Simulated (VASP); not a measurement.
# BaFeO3 (Pm-3m) in VASP: notebook

Runs on BaFeO3. Level: PBEsol. Tasks: single point, relaxation of volume and atoms at fixed shape.

Program: VASP 6.6.1. These are calculated values, not measurements. Logs are shortened: lines on timing, memory, paths and dates and some standing lists are left out, and cuts for length are marked.

### 1 The cell of the first run

The structure is cubic, space group Pm-3m (No. 221). Conventional cell: a = 3.898 Å, b = 3.898 Å, c = 3.898 Å, α = 90.00°, β = 90.00°, γ = 90.00°. Ba (site symmetry m-3m) has 12 O at 2.76 Å and 8 Fe at 3.38 Å within 3.6 Å. Within 2.6 Å of Fe (site symmetry m-3m) lie 6 O at 1.95 Å. O (site symmetry 4/mmm) has 2 Fe at 1.95 Å within 2.6 Å.

### 2 Single point, PBEsol, collinear spin, ferromagnetic start

File INCAR:

```
SYSTEM = BaFeO3
PREC = Accurate
ENCUT = 520
EDIFF = 1E-6
ISMEAR = 0
SIGMA = 0.02
LREAL = .False.
LASPH = .True.
NELM = 150
ALGO = Normal
ISIF = 2
LWAVE = .False.
LCHARG = .False.
ISPIN = 2
MAGMOM = 0 3.5 0 0 0
LORBIT = 11
LMAXMIX = 4
GGA = PS
NBANDS = 30
```

File KPOINTS:

```
Automatic mesh
0
Gamma
  6 6 6
  0 0 0
```

File POSCAR:

```
BaFeO3
1.0
    3.8984055661      0.0000000000      0.0000000000
    0.0000000000      3.8984055661      0.0000000000
    0.0000000000      0.0000000000      3.8984055661
Ba Fe O
1 1 3
Direct
    0.0000000000      0.0000000000      0.0000000000
    0.5000000000      0.5000000000      0.5000000000
    0.5000000000      0.5000000000      0.0000000000
    0.0000000000      0.5000000000      0.5000000000
    0.5000000000      0.0000000000      0.5000000000
```

Potentials or basis: VASP PAW PBE potentials, release 64 (Ba_sv, Fe, O).

Started as:

```sh
$ cat potpaw_PBE.64/Ba_sv/POTCAR potpaw_PBE.64/Fe/POTCAR potpaw_PBE.64/O/POTCAR > POTCAR
$ mpirun -np 1 vasp_std > vasp.out
```

OUTCAR:

```text
SYSTEM = BaFeO3
   PREC = Accurate
   ENCUT = 520
   EDIFF = 1E-6
   ISMEAR = 0
   LREAL = .False.
   LASPH = .True.
   NELM = 150
   ISIF = 2
   ISPIN = 2
   LORBIT = 11
   GGA = PS

 ion  position               nearest neighbor table
   1  0.000  0.000  0.000-   3 2.76   4 2.76   5 2.76   4 2.76   5 2.76   3 2.76   4 2.76   4 2.76
                             3 2.76   5 2.76   5 2.76   3 2.76   2 3.38   2 3.38   2 3.38   2 3.38
   2  0.500  0.500  0.500-   3 1.95   4 1.95   5 1.95   3 1.95   5 1.95   4 1.95   1 3.38   1 3.38
                             1 3.38   1 3.38   1 3.38   1 3.38   1 3.38   1 3.38
   3  0.500  0.500  0.000-   2 1.95   2 1.95   1 2.76   1 2.76   1 2.76   1 2.76
   4  0.000  0.500  0.500-   2 1.95   2 1.95   1 2.76   1 2.76   1 2.76   1 2.76
   5  0.500  0.000  0.500-   2 1.95   2 1.95   1 2.76   1 2.76   1 2.76   1 2.76

  LATTYP: Found a simple cubic cell.
 ALAT       =     3.8984055661

  Lattice vectors:

 A1 = (   3.8984055661,   0.0000000000,   0.0000000000)
 A2 = (   0.0000000000,   3.8984055661,   0.0000000000)
 A3 = (   0.0000000000,   0.0000000000,   3.8984055661)

Analysis of symmetry for initial positions (statically):
=====================================================================
 Subroutine PRICEL returns:
 Original cell was already a primitive cell.

 Routine SETGRP: Setting up the symmetry group for a
 simple cubic supercell.

 Subroutine GETGRP returns: Found 48 space group operations
 (whereof 48 operations were pure point group operations)
 out of a pool of 48 trial point group operations.

The static configuration has the point symmetry O_h .

Analysis of symmetry for dynamics (positions and initial velocities):
=====================================================================
 Subroutine PRICEL returns:
 Original cell was already a primitive cell.

 Routine SETGRP: Setting up the symmetry group for a
 simple cubic supercell.

 Subroutine GETGRP returns: Found 48 space group operations
 (whereof 48 operations were pure point group operations)
 out of a pool of 48 trial point group operations.

The dynamic configuration has the point symmetry O_h .

Analysis of structural, dynamic, and magnetic symmetry:
=====================================================================
 Subroutine PRICEL returns:
 Original cell was already a primitive cell.

 Routine SETGRP: Setting up the symmetry group for a
 simple cubic supercell.

 Subroutine GETGRP returns: Found 48 space group operations
 (whereof 48 operations were pure point group operations)
 out of a pool of 48 trial point group operations.

The overall configuration has the point symmetry O_h .

[... 131 lines left out ...]
 Gauss-broadening in eV      SIGMA  =   0.02
  energy-cutoff  :      520.00
  volume of cell :       59.25
 maximum number of plane-waves:      1628
 NGX is ok and might be reduce to    30
   NGX = 15   NGY = 15   NGZ = 15

 number of electron      36.0000009 magnetization       3.5427445

 Free energy of the ion-electron system (eV)
  ---------------------------------------------------
  ext. energy  EPLUGINS =         0.00000000
  ---------------------------------------------------
  free energy    TOTEN  =       -36.42638291 eV

  energy without entropy =      -36.42567664  energy(sigma->0) =      -36.42602978

 E-fermi :   3.5686     XC(G=0): -11.8273

 val. band max:        3.5576478827   @ k =   0.3333   0.0000   0.0000
 cond. band min:       3.5947649668   @ k =   0.1667   0.1667   0.0000
 fundamental gap:      0.0371170841
 Fermi energy:         3.5686200955

 spin component 1

 k-point     1 :       0.0000    0.0000    0.0000
  band No.  band energies     occupation
      1     -21.5407      1.00000
      2     -14.5971      1.00000
      3     -13.5486      1.00000
      4     -13.5486      1.00000
      5      -6.7704      1.00000
      6      -6.7704      1.00000
[... 649 lines left out ...]
     29      18.7951      0.00000
     30      18.7951      0.00000
 Fermi energy:         3.5686200955

 spin component 2

 k-point     1 :       0.0000    0.0000    0.0000
  band No.  band energies     occupation
      1     -21.5125      1.00000
      2     -14.2879      1.00000
      3     -13.1822      1.00000
      4     -13.1822      1.00000
      5      -6.7261      1.00000
      6      -6.7261      1.00000
[... 649 lines left out ...]
     29      19.0008      0.00000
     30      19.0008      0.00000

------------------------ aborting loop because EDIFF is reached ----------------------------------------

  FORCE on cell =-STRESS in cart. coord.  units (eV):
  Direction    XX          YY          ZZ          XY          YZ          ZX
  --------------------------------------------------------------------------------------
  -------------------------------------------------------------------------------------
  Total        0.3757660      0.3757660      0.3757660      0.0000000      0.0000000     -0.0000000
  in kB       10.1617159     10.1617159     10.1617159      0.0000000      0.0000000     -0.0000000
  external PRESSURE =      10.1617159 kB  Pullay stress =       0.0000000 kB

 VOLUME and BASIS-vectors are now :
 -----------------------------------------------------------------------------
  energy-cutoff  :      520.00
  volume of cell :       59.25
      direct lattice vectors                 reciprocal lattice vectors
     3.898405566  0.000000000  0.000000000     0.256515127  0.000000000  0.000000000
     0.000000000  3.898405566  0.000000000     0.000000000  0.256515127  0.000000000
     0.000000000  0.000000000  3.898405566     0.000000000  0.000000000  0.256515127

 POSITION                                       TOTAL-FORCE (eV/Angst)
 -----------------------------------------------------------------------------------
      0.00000      0.00000      0.00000         0.000000      0.000000      0.000000
      1.94920      1.94920      1.94920         0.000000      0.000000      0.000000
      1.94920      1.94920      0.00000         0.000000      0.000000      0.000000
      0.00000      1.94920      1.94920         0.000000      0.000000      0.000000
      1.94920      0.00000      1.94920         0.000000      0.000000      0.000000
 -----------------------------------------------------------------------------------
    total drift:                                0.000000      0.000000     -0.000000

  FREE ENERGIE OF THE ION-ELECTRON SYSTEM (eV)
  ---------------------------------------------------
  free  energy   TOTEN  =       -36.4263829109 eV

  energy  without entropy=      -36.4256766438  energy(sigma->0) =      -36.42602978

 total charge

# of ion       s       p       d       tot
------------------------------------------
    1        2.008   5.641   0.379   8.027
    2        0.406   0.637   6.009   7.052
    3        1.564   3.396   0.000   4.959
    4        1.564   3.396   0.000   4.959
    5        1.564   3.396   0.000   4.959
--------------------------------------------------
tot          7.105  16.465   6.388  29.958

 magnetization (x)

# of ion       s       p       d       tot
------------------------------------------
    1        0.002   0.014   0.008   0.024
    2        0.015   0.012   2.796   2.823
    3        0.010   0.162   0.000   0.172
    4        0.010   0.162   0.000   0.172
    5        0.010   0.162   0.000   0.172
--------------------------------------------------
tot          0.047   0.513   2.803   3.363
```

stdout:

```text
POSCAR found type information on POSCAR BaFeO
 POSCAR found :  3 types and       5 ions
 scaLAPACK will be used
 -----------------------------------------------------------------------------
|                                                                             |
|                                                                             |
|     You enforced a specific xc type in the INCAR file but a different       |
|     I HOPE YOU KNOW WHAT YOU ARE DOING!                                     |
|                                                                             |
 -----------------------------------------------------------------------------

 LDA part: xc-table for (Slater+PW92), standard interpolation
 POSCAR, INCAR and KPOINTS ok, starting setup
 FFT: planning ... GRIDC
 FFT: planning ... GRID_SOFT
 FFT: planning ... GRID
 WAVECAR not read
 entering main loop
```

Wall time 50 s (1 thread of Intel Xeon 6975P-C (Granite Rapids), shared host); peak memory 0.22 GiB.

Results:

- Free energy: -36.4264 eV
- Pressure: 1.0 GPa
- Net moment: 3.54 μB per cell
- Site moments: Ba +0.02; Fe +2.82; O +0.17 μB
- Valence electrons inside the program's atomic spheres: Ba 8.03; Fe 7.05; O 4.96

Levels at points of the mesh, in eV from the Fermi level:
Spin up:
| k point | band 16 | band 17 | band 18 | band 19 | band 20 | band 21 | band 22 | band 23 | band 24 | band 25 |
| --- | --- | --- | --- | --- | --- | --- | --- | --- | --- | --- |
| (0.00, 0.00, 0.00) | -2.04 | -2.04 | -2.04 | -0.94 | -0.94 | -0.94 | 4.55 | 4.55 | 6.91 | 7.87 |
| (0.50, 0.00, 0.00) | -2.28 | -1.79 | -1.79 | -0.85 | -0.85 | 0.26 | 6.72 | 7.44 | 8.13 | 9.67 |
| (0.50, 0.50, 0.00) | -1.52 | -1.32 | -1.32 | -1.18 | -0.98 | 2.41 | 7.72 | 7.94 | 9.74 | 9.74 |
| (0.50, 0.50, 0.50) | -0.89 | -0.61 | -0.61 | -0.61 | 2.42 | 2.42 | 6.41 | 6.41 | 6.41 | 10.42 |
Spin down:
| k point | band 12 | band 13 | band 14 | band 15 | band 16 | band 17 | band 18 | band 19 | band 20 | band 21 |
| --- | --- | --- | --- | --- | --- | --- | --- | --- | --- | --- |
| (0.00, 0.00, 0.00) | -1.62 | -1.62 | -0.65 | -0.65 | -0.65 | -0.60 | -0.60 | -0.60 | 0.41 | 0.41 |
| (0.50, 0.00, 0.00) | -2.59 | -2.58 | -2.55 | -1.48 | -1.48 | -0.59 | 0.42 | 1.01 | 1.01 | 2.28 |
| (0.50, 0.50, 0.00) | -3.54 | -3.43 | -1.27 | -1.27 | -0.53 | 0.88 | 0.88 | 1.03 | 1.18 | 4.11 |
| (0.50, 0.50, 0.50) | -2.97 | -2.97 | -0.43 | -0.43 | -0.43 | 1.44 | 1.44 | 1.44 | 4.12 | 4.12 |

Caveat: the PAW data sets were made with another functional, which shifts forces and pressure a little; spin-orbit coupling is left out, which moves the levels of the heavy elements; a cell with one magnetic atom can't hold antiferromagnetic order, which such compounds often take; semilocal functionals often make such compounds metallic where correlation or magnetic order opens a gap, which also shifts bond lengths.

### 3 Relaxation of volume and atoms at fixed shape, PBEsol, collinear spin, ferromagnetic start

This run uses another cell than the first one, of 12.99 Å³/atom.

File INCAR:

```
SYSTEM = BaFeO3
ALGO = Normal
EDIFF = 1E-7
EDIFFG = -0.02
ENCUT = 600
GGA = PS
IBRION = 2
ISIF = 8
ISMEAR = 0
ISPIN = 2
LASPH = .TRUE.
LCHARG = .FALSE.
LMAXMIX = 4
LORBIT = 11
LREAL = .FALSE.
LWAVE = .FALSE.
MAGMOM = 0 3.5 0 0 0
NELM = 150
NSW = 50
PREC = Accurate
SIGMA = 0.02
```

File KPOINTS:

```
k-points
0
G
  6 6 6
  0 0 0
```

POSCAR: that of step 2 with these lines changed.

```diff
@@ -2,5 +2,5 @@
 1.0
-    3.8984055661      0.0000000000      0.0000000000
-    0.0000000000      3.8984055661      0.0000000000
-    0.0000000000      0.0000000000      3.8984055661
+    4.0200000000      0.0000000000      0.0000000000
+    0.0000000000      4.0200000000      0.0000000000
+    0.0000000000      0.0000000000      4.0200000000
 Ba Fe O
```

Potentials or basis: VASP PAW PBE potentials, release 64 (Ba_sv, Fe, O).

Started as:

```sh
$ cat potpaw_PBE.64/Ba_sv/POTCAR potpaw_PBE.64/Fe/POTCAR potpaw_PBE.64/O/POTCAR > POTCAR
$ mpirun -np 1 vasp_std > vasp.out
```

Run time: 2.2 min. Hardware: 1 thread of Intel Xeon 6975P-C (Granite Rapids), shared host; peak memory 0.25 GiB.

Results (log left out):

```
Free energy                                           : -36.4434 eV
Relaxed volume                                        : 11.91 Å³/atom
Relaxed cell                                          : a = 3.905 Å, b = 3.905 Å, c = 3.905 Å, α = 90.00°, β = 90.00°, γ = 90.00°
Space group after relaxing (to 0.1 Å)                 : Pm-3m (No. 221)
Energy gained by relaxing                             : 35.5 meV/atom
Ionic steps                                           : 4
Pressure after relaxing                               : 0.1 GPa
Net moment                                            : 3.56 μB per cell
Site moments                                          : Ba +0.02; Fe +2.84; O +0.17 μB
Valence electrons inside the program's atomic spheres : Ba 8.02; Fe 7.04; O 4.96
```

The path:
| step | energy change (eV) | largest force (eV/Å) | pressure (GPa) | volume (Å³) |
| --- | --- | --- | --- | --- |
| 1 | 0.0000 | 0.0000 | -10.74 | 64.96 |
| 2 | -0.1281 | 0.0000 | 6.45 | 57.12 |
| 3 | -0.1773 | 0.0000 | -0.59 | 59.77 |
| 4 | -0.1777 | 0.0000 | 0.07 | 59.54 |

Final structure:
```xyz
5
Lattice="3.9048 0.0000 0.0000 0.0000 3.9048 0.0000 0.0000 0.0000 3.9048" Properties=species:S:1:pos:R:3 pbc="T T T"
Ba    0.0000    0.0000    0.0000
Fe    1.9524    1.9524    1.9524
O     1.9524    1.9524    0.0000
O     0.0000    1.9524    1.9524
O     1.9524    0.0000    1.9524
```

Levels at points of the mesh, in eV from the Fermi level:
Spin up:
```csv
k point,band 17,band 18,band 19,band 20,band 21,band 22,band 23,band 24
"(0.00, 0.00, 0.00)",-2.02,-2.02,-0.94,-0.94,-0.94,4.55,4.55,6.85
"(0.50, 0.00, 0.00)",-1.78,-1.78,-0.85,-0.85,0.24,6.71,7.42,8.11
"(0.50, 0.50, 0.00)",-1.32,-1.32,-1.20,-0.98,2.37,7.70,7.92,9.71
"(0.50, 0.50, 0.50)",-0.62,-0.62,-0.62,2.38,2.38,6.39,6.39,6.39
```
Spin down:
| k point | band 13 | band 14 | band 15 | band 16 | band 17 | band 18 | band 19 | band 20 |
| --- | --- | --- | --- | --- | --- | --- | --- | --- |
| (0.00, 0.00, 0.00) | -1.60 | -0.65 | -0.65 | -0.65 | -0.60 | -0.60 | -0.60 | 0.40 |
| (0.50, 0.00, 0.00) | -2.56 | -2.54 | -1.47 | -1.47 | -0.58 | 0.41 | 1.00 | 1.00 |
| (0.50, 0.50, 0.00) | -3.41 | -1.27 | -1.27 | -0.52 | 0.88 | 0.88 | 1.02 | 1.17 |
| (0.50, 0.50, 0.50) | -2.97 | -0.42 | -0.42 | -0.42 | 1.43 | 1.43 | 1.43 | 4.09 |

Caveat: the PAW data sets were made with another functional, which shifts forces and pressure a little; spin-orbit coupling is left out, which moves the levels of the heavy elements; a cell with one magnetic atom can't hold antiferromagnetic order, which such compounds often take; semilocal functionals often make such compounds metallic where correlation or magnetic order opens a gap, which also shifts bond lengths.
